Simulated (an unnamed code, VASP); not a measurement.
**PbO in two plane-wave programs**

Aim: how closely do two programs agree when they are given the same cell, functional and k mesh?

Program: the unnamed code. Level of theory: plane waves, with VASP 6.6.1 beside it; band structure at HSE06 and band structure at PBE0. Results are calculated unless marked as measured.

The database entry behind the starting cell differs from later determinations by our own check (c about 1 % long), so it need not match the best structure at ambient conditions.

### Step 1. The structure

Symmetry: P4/nmm, No. 129, tetragonal system. The conventional cell has a = 3.960 Å, b = 3.960 Å, c = 5.070 Å, α = 90.00°, β = 90.00°, γ = 90.00°. Pb has 4 O at 2.32 Å nearest. Nearest to O lie 4 Pb at 2.32 Å. Farther neighbours and most contacts between anions are not listed.

### Step 2. VASP: band structure, HSE06

Levels along a path test the potential and the projectors away from the mesh points.

Lines of VASP's logs that name or quote its potential files are left out.

INCAR reads:

```
SYSTEM = PbO
PREC = Accurate
ENCUT = 460
EDIFF = 1E-06
NELM = 100
ISMEAR = 0
SIGMA = 0.03
LREAL = .FALSE.
ALGO = Normal
LHFCALC = .TRUE.
AEXX = 0.25
GGA = PE
HFSCREEN = 0.2
LASPH = .TRUE.
NBANDS = 26
PRECFOCK = Fast
LORBIT = 11
LWAVE = .FALSE.
LCHARG = .FALSE.
KPAR = 4
```

POSCAR reads:

```
PbO
1.0
    3.9600000000      0.0000000000      0.0000000000
    0.0000000000      3.9600000000      0.0000000000
    0.0000000000      0.0000000000      5.0700000000
Pb O
2 2
Direct
    0.5000000000      0.0000000000      0.7614860000
    0.0000000000      0.5000000000      0.2385140000
    0.5000000000      0.5000000000      0.0000000000
    0.0000000000      0.0000000000      0.0000000000
```

KPOINTS reads:

```
Automatic mesh
0
Gamma
4 4 3
0 0 0
```

KPOINTS_OPT reads:

```
Line mode
10
Line-mode
Reciprocal
  0.00000000   0.00000000   0.00000000 GAMMA
  0.00000000   0.50000000   0.00000000 X

  0.00000000   0.50000000   0.00000000 X
  0.50000000   0.50000000   0.00000000 M

  0.50000000   0.50000000   0.00000000 M
  0.00000000   0.00000000   0.00000000 GAMMA

  0.00000000   0.00000000   0.00000000 GAMMA
  0.00000000   0.00000000   0.50000000 Z

  0.00000000   0.00000000   0.50000000 Z
  0.00000000   0.50000000   0.50000000 R

  0.00000000   0.50000000   0.50000000 R
  0.50000000   0.50000000   0.50000000 A

  0.50000000   0.50000000   0.50000000 A
  0.00000000   0.00000000   0.50000000 Z

  0.00000000   0.50000000   0.00000000 X
  0.00000000   0.50000000   0.50000000 R

  0.50000000   0.50000000   0.00000000 M
  0.50000000   0.50000000   0.50000000 A
```

PAW data sets: Pb_d and O (PBE family, release 64).

Command:

```bash
$ mpirun -np 4 vasp_std
```

Numbers of over 12 decimals in the logs are rounded to 6 here.

The log of the run:

```text
[banner, memory and clock lines left out]
running    4 mpi-ranks, on    1 nodes
 distrk:  each k-point on    1 cores,    4 groups
 distr:  one band on    1 cores,    1 groups

 POSCAR found type information on POSCAR PbO
 POSCAR found :  2 types and       4 ions
 LDA part: xc-table for (Slater+PW92), standard interpolation
 found WAVECAR, reading the header
 POSCAR, INCAR and KPOINTS ok, starting setup
 FFT: planning ... GRIDC
 FFT: planning ... GRID_SOFT
 FFT: planning ... GRID
 reading WAVECAR
 the WAVECAR file was read successfully
 initial charge from wavefunction
 entering main loop
       N       E                     dE             d eps       ncg     rms          rms(c)
DAV:   1    -0.265879682202E+02   -0.26588E+02   -0.25786E+00   764   0.194E+01    0.184E+00
DAV:   2    -0.265345060865E+02    0.53462E-01   -0.31017E-01   756   0.448E+00    0.838E-01
DAV:   3    -0.265342699746E+02    0.23611E-03   -0.11034E-01   852   0.250E+00    0.586E-01
DAV:   4    -0.265314812980E+02    0.27887E-02   -0.67807E-03   816   0.154E+00    0.293E-01
DAV:   5    -0.265311368169E+02    0.34448E-03   -0.55236E-03   922   0.691E-01    0.131E-01
DAV:   6    -0.265310249265E+02    0.11189E-03   -0.42681E-04   802   0.198E-01    0.749E-02
DAV:   7    -0.265310052845E+02    0.19642E-04   -0.21012E-04   888   0.106E-01    0.502E-02
DAV:   8    -0.265310092107E+02   -0.39262E-05   -0.22605E-05   756   0.463E-02    0.305E-02
DAV:   9    -0.265310104961E+02   -0.12854E-05   -0.12979E-05   812   0.311E-02    0.160E-02
DAV:  10    -0.265310128183E+02   -0.23221E-05   -0.26225E-06   634   0.147E-02    0.959E-03
DAV:  11    -0.265310141445E+02   -0.13262E-05   -0.75348E-07   392   0.760E-03    0.592E-03
DAV:  12    -0.265310151626E+02   -0.10182E-05   -0.34311E-07   330   0.495E-03    0.371E-03
DAV:  13    -0.265310155985E+02   -0.43592E-06   -0.11991E-07   338   0.395E-03
   1 F= -.26531016E+02 E0= -.26531016E+02  d E =-.134379E-12
 Start KPOINTS_OPT (optional k-point list driver)
k-point batch [1-12\90]
       N       E                     dE             ncg
DAV:   1     0.251485778720E+04   -0.39205E+04      624
DAV:   2    -0.288523872424E+04   -0.54001E+04      628
DAV:   3    -0.362874417794E+04   -0.74351E+03      796
DAV:   4    -0.368875125444E+04   -0.60007E+02      750
DAV:   5    -0.369060575661E+04   -0.18545E+01      864
DAV:   6    -0.369067472521E+04   -0.68969E-01      928
DAV:   7    -0.369067745472E+04   -0.27295E-02      920
DAV:   8    -0.369067752210E+04   -0.67386E-04      864
DAV:   9    -0.369067752291E+04   -0.81201E-06      608
[...]
k-point batch [85-90\90]
       N       E                     dE             ncg
DAV:   1     0.872585416159E+04   -0.69861E+04      312
DAV:   2     0.608085638599E+04   -0.26450E+04      338
DAV:   3     0.572887790686E+04   -0.35198E+03      376
DAV:   4     0.570166236449E+04   -0.27216E+02      368
DAV:   5     0.570066776655E+04   -0.99460E+00      382
DAV:   6     0.570063340238E+04   -0.34364E-01      450
DAV:   7     0.570063266974E+04   -0.73265E-03      392
DAV:   8     0.570063265927E+04   -0.10464E-04      412
DAV:   9     0.570063265911E+04   -0.15910E-06      258
```

OUTCAR, selected parts (step 2):

```text
ion  position               nearest neighbor table
   1  0.500  0.000  0.761-   3 2.32   4 2.32   3 2.32   4 2.32   2 3.70   2 3.70   2 3.70   2 3.70
                             2 3.86   2 3.86   2 3.86   2 3.86
   2  0.000  0.500  0.239-   3 2.32   4 2.32   4 2.32   3 2.32   1 3.70   1 3.70   1 3.70   1 3.70
                             1 3.86   1 3.86   1 3.86   1 3.86
   3  0.500  0.500  0.000-   1 2.32   2 2.32   1 2.32   2 2.32
   4  0.000  0.000  0.000-   1 2.32   2 2.32   2 2.32   1 2.32

  LATTYP: Found a simple tetragonal cell.
 ALAT       =     3.9600000000
 C/A-ratio  =     1.2803030303

 Subroutine GETGRP returns: Found 16 space group operations
 (whereof  8 operations were pure point group operations)

The static configuration has the point symmetry D_2d.
 The point group associated with its full space group is D_4h.

 Found     12 irreducible k-points:

   k-points           NKPTS =     12   k-points in BZ     NKDIM =     48   number of bands    NBANDS=     26

   dimension x,y,z NGX =    28 NGY =   28 NGZ =   36
   dimension x,y,z NGXF=    56 NGYF=   56 NGZF=   72

   ENCUT  =  460.0 eV  33.81 Ry    5.81 a.u.   6.93  6.93  8.87*2*pi/ulx,y,z

   NELECT =      40.0000    total number of electrons

 k-points in reciprocal lattice and weights: Automatic mesh
   0.00000000  0.00000000  0.00000000       0.021
   0.25000000  0.00000000  0.00000000       0.083
   0.50000000  0.00000000  0.00000000       0.042
   0.25000000  0.25000000  0.00000000       0.083
   0.50000000  0.25000000  0.00000000       0.083
   0.50000000  0.50000000  0.00000000       0.021
   0.00000000  0.00000000  0.33333333       0.042
   0.25000000  0.00000000  0.33333333       0.167
   0.50000000  0.00000000  0.33333333       0.083
   0.25000000  0.25000000  0.33333333       0.167
   0.50000000  0.25000000  0.33333333       0.167
   0.50000000  0.50000000  0.33333333       0.042

  exchange ACFDT corr.  =         0.00000000  see jH, gK, PRB 81, 115126

 average (electrostatic) potential at core
       1 -85.5014       2 -85.5014       3 -63.0305       4 -63.0305

 E-fermi :   4.8134

 k-point     1 :       0.0000    0.0000    0.0000
  band No.  band energies     occupation
    ...
     16      -0.2913      2.00000
     17       2.4090      2.00000
     18       2.5354      2.00000
     19       2.5354      2.00000
     20       4.6737      2.00000
     21       7.9173      0.00000
     22      11.1205      0.00000
     23      11.2196      0.00000
     24      11.2196      0.00000
     25      12.2978      0.00000
    ...

 k-point     2 :       0.2500    0.0000    0.0000
  band No.  band energies     occupation
    ...
     16       0.0970      2.00000
     17       1.6272      2.00000
     18       2.0885      2.00000
     19       2.2117      2.00000
     20       4.3359      2.00000
     21       9.0314      0.00000
     22       9.1089      0.00000
     23      11.1395      0.00000
     24      11.5883      0.00000
     25      12.1007      0.00000
    ...

 k-point     3 :       0.5000    0.0000    0.0000
  band No.  band energies     occupation
    ...
     16       0.8323      2.00000
     17       1.0636      2.00000
     18       1.0636      2.00000
     19       2.6515      2.00000
     20       2.6515      2.00000
     21       8.8330      0.00000
     22       8.8330      0.00000
     23      12.4255      0.00000
     24      12.4255      0.00000
     25      12.4373      0.00000
    ...

  energy-cutoff  :      460.00
  volume of cell :       79.51
      direct lattice vectors                 reciprocal lattice vectors
     3.960000000  0.000000000  0.000000000     0.252525253  0.000000000  0.000000000
     0.000000000  3.960000000  0.000000000     0.000000000  0.252525253  0.000000000
     0.000000000  0.000000000  5.070000000     0.000000000  0.000000000  0.197238659

 POSITION                                       TOTAL-FORCE (eV/Angst)
 -----------------------------------------------------------------------------------
      1.98000      0.00000      3.86073        -0.000000     -0.000000      0.520129
      0.00000      1.98000      1.20927        -0.000000      0.000000     -0.520129
      1.98000      1.98000      0.00000        -0.000000      0.000000      0.000000
      0.00000      0.00000      0.00000         0.000000      0.000000      0.000000
 -----------------------------------------------------------------------------------
    total drift:                                0.000000      0.000000     -0.000000

  FREE ENERGIE OF THE ION-ELECTRON SYSTEM (eV)
  ---------------------------------------------------
  free  energy   TOTEN  =       -26.5310155985 eV

  energy  without entropy=      -26.5310155985  energy(sigma->0) =      -26.53101560

 total charge
# of ion       s       p       d       tot
------------------------------------------
    1        1.385   0.606   9.884  11.874
    2        1.385   0.606   9.884  11.874
    3        1.587   3.429   0.000   5.016
    4        1.587   3.429   0.000   5.016
--------------------------------------------------
tot          5.943   8.070  19.767  33.780

[... 3 further parts left out ...]
```

(Part 1 of 3 ends here.)

[Lines on the potential files, build, host, timing and source positions are cut from VASP's logs without a mark.]

[Logs are printed without paths, hosts, clocks, repeated set-up lines and the standing remarks that a program may print on its own settings, such as how far it seeks lower states.]

[Hosts, paths, dates, database ids (printed as entryN), source tags and the programs' standing remarks are cut or masked in the printed files.]
